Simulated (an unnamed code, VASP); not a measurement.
# In: VASP beside the unnamed code, part 2 of 2

Wanted: the spread between two codes on one cell, functional and k mesh. The cell is taken from a series of runs on this material, whose earlier steps may have relaxed, scaled, displaced or heated it; both programs get it as it stands.

VASP 6.6.1 and the unnamed code.

So far: The structure; the unnamed code: elastic constants, LDA.

## Step 3: VASP: elastic constants, LDA

Level of this step: LDA; plane waves and PAW (In_d) (VASP).

The same cell, functional (in two slightly different forms), mesh and smearing now go to VASP, with its own data sets.

Lines of VASP's logs that name or quote its potential files are left out.

File INCAR:

```
SYSTEM = In
PREC = Accurate
ENCUT = 500
EDIFF = 1E-08
NELM = 120
ISMEAR = 0
SIGMA = 0.1
LREAL = .FALSE.
ALGO = Normal
GGA = CA
NBANDS = 12
LORBIT = 11
LWAVE = .FALSE.
LCHARG = .FALSE.
ISIF = 3
IBRION = 6
NFREE = 2
POTIM = 0.015
NSW = 1
LASPH = .TRUE.
GGA_COMPAT = .FALSE.
KPAR = 2
```

File POSCAR:

```
In
1.0
   -1.6233684607      1.6233684607      2.3152606544
    1.6233684607     -1.6233684607      2.3152606544
    1.6233684607      1.6233684607     -2.3152606544
In
1
Direct
    0.0000000000      0.0000000000      0.0000000000
```

File KPOINTS:

```
Automatic mesh
0
Gamma
10 10 10
0 0 0
```

Potentials, in the order of the species: In_d (LDA family, release 64).

On the command line:

```sh
$ mpirun -np 2 vasp_std
```

Numbers of over 12 decimals in the logs are rounded to 6 here.

Log:

```text
[banner, memory and clock lines left out]
running    2 mpi-ranks, on    1 nodes
 distrk:  each k-point on    1 cores,    2 groups
 distr:  one band on    1 cores,    1 groups

 POSCAR found type information on POSCAR In
 POSCAR found :  1 types and       1 ions
 LDA part: xc-table for (Slater(with rela. corr.)+CA(PZ))
 , standard interpolation
 POSCAR, INCAR and KPOINTS ok, starting setup
 FFT: planning ... GRIDC
 FFT: planning ... GRID_SOFT
 FFT: planning ... GRID
 WAVECAR not read
 entering main loop
       N       E                     dE             d eps       ncg     rms          rms(c)
DAV:   1     0.765496799993E+02    0.76550E+02   -0.61325E+03  2492   0.138E+03
DAV:   2     0.319319258886E+00   -0.76230E+02   -0.74156E+02  2576   0.285E+02
DAV:   3    -0.319439087551E+01   -0.35137E+01   -0.35038E+01  2896   0.630E+01
DAV:   4    -0.327106967361E+01   -0.76679E-01   -0.76656E-01  3116   0.918E+00
DAV:   5    -0.327429811021E+01   -0.32284E-02   -0.32283E-02  3320   0.170E+00    0.278E+00
DAV:   6    -0.324276983756E+01    0.31528E-01   -0.44660E-02  3120   0.444E+00    0.135E+00
DAV:   7    -0.323531111130E+01    0.74587E-02   -0.12729E-02  3764   0.213E+00    0.277E-01
DAV:   8    -0.323452640918E+01    0.78470E-03   -0.83233E-04  3028   0.545E-01    0.200E-02
DAV:   9    -0.323452289237E+01    0.35168E-05   -0.13509E-05  3572   0.531E-02    0.164E-02
DAV:  10    -0.323452305728E+01   -0.16491E-06   -0.66363E-07  2868   0.921E-03    0.579E-04
DAV:  11    -0.323452306035E+01   -0.30630E-08   -0.27339E-08  3080   0.218E-03
   1 F= -.32345231E+01 E0= -.32339857E+01  d E =-.107477E-02
[... from here on, the cycles between the ionic steps are left out ...]
   2 F= -.32338701E+01 E0= -.32331054E+01  d E =-.152936E-02
   3 F= -.32311346E+01 E0= -.32305189E+01  d E =-.123149E-02
   4 F= -.32338701E+01 E0= -.32331054E+01  d E =-.152936E-02
   9 F= -.32346201E+01 E0= -.32343343E+01  d E =-.571652E-03
  10 F= -.32335852E+01 E0= -.32328903E+01  d E =-.138978E-02
  11 F= -.32335851E+01 E0= -.32328902E+01  d E =-.138985E-02
  12 F= -.32335840E+01 E0= -.32328898E+01  d E =-.138858E-02
  13 F= -.32335839E+01 E0= -.32328896E+01  d E =-.138858E-02
  14 F= -.32345207E+01 E0= -.32339833E+01  d E =-.107478E-02
  15 F= -.32345207E+01 E0= -.32339833E+01  d E =-.107478E-02
  16 F= -.32345197E+01 E0= -.32339823E+01  d E =-.107478E-02
 Finite differences progress:
  Degree of freedom:   8/  8
  Displacement:        1/  2
  Total:              15/ 16
 bond charge predicted
       N       E                     dE             d eps       ncg     rms          rms(c)
DAV:   1    -0.322438069059E+01    0.10139E-01   -0.46255E+00  2892   0.153E+01    0.735E-02
DAV:   2    -0.323443460547E+01   -0.10054E-01   -0.10179E-01  3020   0.340E+00    0.451E-02
DAV:   3    -0.323454196400E+01   -0.10736E-03   -0.14473E-03  3080   0.331E-01    0.284E-02
DAV:   4    -0.323452462540E+01    0.17339E-04   -0.20102E-04  3136   0.245E-01    0.179E-02
DAV:   5    -0.323452096575E+01    0.36596E-05   -0.11510E-05  3188   0.574E-02    0.985E-03
DAV:   6    -0.323451974505E+01    0.12207E-05   -0.65138E-06  3184   0.533E-02    0.121E-03
DAV:   7    -0.323451971577E+01    0.29282E-07   -0.35460E-07  3272   0.109E-02    0.411E-04
DAV:   8    -0.323451971474E+01    0.10282E-08   -0.67960E-09  1796   0.130E-03
  17 F= -.32345197E+01 E0= -.32339823E+01  d E =-.107477E-02
 Finite differences progress:
  Degree of freedom:   8/  8
  Displacement:        2/  2
  Total:              16/ 16
```

Hardware: 2 MPI ranks of AMD EPYC 9R14 (Zen 4), shared host.

OUTCAR, selected parts (step 3):

```text
ion  position               nearest neighbor table
   1  0.000  0.000  0.000-

  LATTYP: Found a body centered tetragonal cell.
 ALAT       =     3.2467369214
 C/A-ratio  =     1.4262077344

 Subroutine GETGRP returns: Found 16 space group operations
 (whereof 16 operations were pure point group operations)

The static configuration has the point symmetry D_4h.

 Found    102 irreducible k-points:

   k-points           NKPTS =    102   k-points in BZ     NKDIM =    102   number of bands    NBANDS=     12

   dimension x,y,z NGX =    24 NGY =   24 NGZ =   24
   dimension x,y,z NGXF=    48 NGYF=   48 NGZF=   48

   ENCUT  =  500.0 eV  36.75 Ry    6.06 a.u.   5.94  5.94  5.94*2*pi/ulx,y,z

   NELECT =      13.0000    total number of electrons

 k-points in reciprocal lattice and weights: Automatic mesh
   0.00000000  0.00000000  0.00000000       0.001
   0.10000000  0.00000000 -0.00000000       0.008
   0.20000000  0.00000000 -0.00000000       0.008
   0.30000000 -0.00000000  0.00000000       0.008
   0.40000000 -0.00000000  0.00000000       0.008
   0.50000000  0.00000000  0.00000000       0.004
   0.10000000  0.10000000  0.00000000       0.008
   0.20000000  0.10000000  0.00000000       0.016
   0.30000000  0.10000000 -0.00000000       0.016
[...]
-0.40000000 -0.40000000  0.40000000       0.002
   0.50000000  0.50000000  0.50000000       0.001

 average (electrostatic) potential at core
       1 -92.6608

 E-fermi :   7.9826

 k-point     1 :       0.0000    0.0000    0.0000
  band No.  band energies     occupation
    ...
      2      -6.5900      2.00000
      3      -6.5900      2.00000
      4      -6.3905      2.00000
      5      -6.3755      2.00000
      6      -2.0227      2.00000
      7      19.1226      0.00000
      8      19.1226      0.00000
      9      19.1447      0.00000
     10      19.7989      0.00000
     11      22.6770      0.00000
    ...

 k-point     2 :       0.1000    0.0000   -0.0000
  band No.  band energies     occupation
    ...
      2      -6.5773      2.00000
      3      -6.5703      2.00000
      4      -6.3917      2.00000
      5      -6.3780      2.00000
      6      -1.7912      2.00000
      7      16.6576      0.00000
      8      18.7467      0.00000
      9      18.7598      0.00000
     10      19.6762      0.00000
     11      23.3415      0.00000
    ...

 k-point     3 :       0.2000    0.0000   -0.0000
  band No.  band energies     occupation
    ...
      2      -6.5493      2.00000
      3      -6.5395      2.00000
      4      -6.3708      2.00000
      5      -6.3627      2.00000
      6      -1.0854      2.00000
      7      13.0679      0.00000
      8      18.0215      0.00000
      9      18.0862      0.00000
     10      19.6129      0.00000
     11      23.1180      0.00000
    ...

  Total        0.0808663      0.0808663      0.0587949      0.0000000      0.0000000      0.0000000
  in kB        5.3086513      5.3086513      3.8597206      0.0000000      0.0000000      0.0000000
  external PRESSURE =       4.8256744 kB  Pullay stress =       0.0000000 kB

  energy-cutoff  :      500.00
  volume of cell :       24.41
      direct lattice vectors                 reciprocal lattice vectors
    -1.623368461  1.623368461  2.315260654     0.000000000  0.308001549  0.215958406
     1.623368461 -1.623368461  2.315260654     0.308001549  0.000000000  0.215958406
     1.623368461  1.623368461 -2.315260654     0.308001549  0.308001549  0.000000000

 POSITION                                       TOTAL-FORCE (eV/Angst)
 -----------------------------------------------------------------------------------
      0.00000      0.00000     -0.01500         0.000000      0.000000      0.000000
 -----------------------------------------------------------------------------------
    total drift:                               -0.000000     -0.000000     -0.000032

  FREE ENERGIE OF THE ION-ELECTRON SYSTEM (eV)
  ---------------------------------------------------
  free  energy   TOTEN  =        -3.2345197147 eV

  energy  without entropy=       -3.2334449398  energy(sigma->0) =       -3.23398233

  SYMMETRIZED ELASTIC MODULI (kBar)
 Direction    XX          YY          ZZ          XY          YZ          ZX
 --------------------------------------------------------------------------------
 XX        1148.0091     72.5644    408.0788      0.0000     -0.0000     -0.0000
 YY          72.5644   1148.0091    408.0788      0.0000      0.0000      0.0000
 ZZ         408.0788    408.0788    772.7407      0.0000      0.0000      0.0000
 XY           0.0000      0.0000      0.0000     -0.8878      0.0000      0.0000
 YZ          -0.0000      0.0000      0.0000      0.0000    514.6745      0.0000
 ZX          -0.0000      0.0000      0.0000      0.0000      0.0000    514.6745
 --------------------------------------------------------------------------------

 Eigenvectors and eigenvalues of the dynamical matrix
 ----------------------------------------------------

   1 f  =    0.000000 THz     0.000000 2PiTHz    0.000000 cm-1     0.000000 meV
             X         Y         Z           dx          dy          dz
      0.000000  0.000000  0.000000     0.000000    0.000000    1.000000

   2 f/i=    0.000000 THz     0.000000 2PiTHz    0.000000 cm-1     0.000000 meV
             X         Y         Z           dx          dy          dz
      0.000000  0.000000  0.000000     0.000000    1.000000    0.000000

   3 f/i=    0.000000 THz     0.000000 2PiTHz    0.000000 cm-1     0.000000 meV
             X         Y         Z           dx          dy          dz
      0.000000  0.000000  0.000000     1.000000    0.000000    0.000000

 ELASTIC MODULI CONTR FROM IONIC RELAXATION (kBar)
 Direction    XX          YY          ZZ          XY          YZ          ZX
 --------------------------------------------------------------------------------
 XX           0.0000      0.0000      0.0000      0.0000      0.0000      0.0000
 YY           0.0000      0.0000      0.0000      0.0000      0.0000      0.0000
 ZZ           0.0000      0.0000      0.0000      0.0000      0.0000      0.0000
 XY           0.0000      0.0000      0.0000      0.0000      0.0000      0.0000
 YZ           0.0000      0.0000      0.0000      0.0000      0.0000      0.0000
 ZX           0.0000      0.0000      0.0000      0.0000      0.0000      0.0000
 --------------------------------------------------------------------------------

 TOTAL ELASTIC MODULI (kBar)
 Direction    XX          YY          ZZ          XY          YZ          ZX
 --------------------------------------------------------------------------------
 XX        1148.0091     72.5644    408.0788      0.0000     -0.0000     -0.0000
 YY          72.5644   1148.0091    408.0788      0.0000      0.0000      0.0000
 ZZ         408.0788    408.0788    772.7407      0.0000      0.0000      0.0000
 XY           0.0000      0.0000      0.0000     -0.8878      0.0000      0.0000
 YZ          -0.0000      0.0000      0.0000      0.0000    514.6745      0.0000
 ZX          -0.0000      0.0000      0.0000      0.0000      0.0000    514.6745
 --------------------------------------------------------------------------------

 total charge
# of ion       s       p       d       tot
------------------------------------------
    1        1.014   0.537   9.852  11.403

[... 3 further parts left out ...]
```

CONTCAR:

```
In
   1.00000000000000
    -1.6233684607000001    1.6233684607000001    2.3152606543999998
     1.6233684607000001   -1.6233684607000001    2.3152606543999998
     1.6233684607000001    1.6233684607000001   -2.3152606543999998
  In
     1
Direct
    -0.0032393760874167   -0.0032393760874167    0.0000000000000000
```

This run has no spin polarisation. Its electron count is odd, so without a moment it is a metal by construction. The last energy, forces, stress and levels in OUTCAR belong to the last displaced cell, not to the cell of POSCAR. The k-mesh is coarse for a metal.

Levels, forces or a CONTCAR printed for this step are those of its last displaced cell, not of the structure at rest.

## Step 4: Differences

Known differences besides the potentials themselves: the two LDA forms differ slightly; the cutoff is 260 eV in the unnamed code and 500 eV in VASP; VASP's log shows a relativistic correction to its local exchange, the unnamed code's none; VASP takes each elastic constant from one size of strain, the unnamed code from those that its log lists; the unnamed code's log warns that its cutoff lies below the recommended one. Total energies have different zeros and are not compared.

Compared:

```csv
quantity,unnamed code,VASP,difference
C11 (GPa),128.3,114.8,+11.74 %
C22 (GPa),128.3,114.8,+11.74 %
C33 (GPa),89.3,77.3,+15.57 %
C12 (GPa),-3.9,7.3,-154.01 %
C13 (GPa),46.0,40.8,+12.77 %
C23 (GPa),46.0,40.8,+12.77 %
C44 (GPa),65.3,51.5,+26.88 %
C55 (GPa),65.3,51.5,+26.88 %
C66 (GPa),-13.3,-0.1,+14709.53 %
```

## Step 5: Outcome

```json
{"difference in C66 (elastic constants, LDA)": "14710 %"}
```

The difference in C66 is 14710 % (elastic constants, LDA), beyond the 5 % picked in this series as the mark of a large difference. What causes the difference of the elastic constants, LDA pair stays open here; the unnamed code's own log doubts the convergence of this run. How closely two codes agree says nothing of how well the functional describes the real material.

[Lines on the potential files, build, host, timing and source positions are cut from VASP's logs without a mark.]

[Logs are printed without paths, hosts, clocks, repeated set-up lines and the standing remarks that a program may print on its own settings, such as how far it seeks lower states.]

[Hosts, paths, dates, database ids (printed as entryN), source tags and the programs' standing remarks are cut or masked in the printed files.]

[VASP runs that did not converge can be left out without a line of their own.]
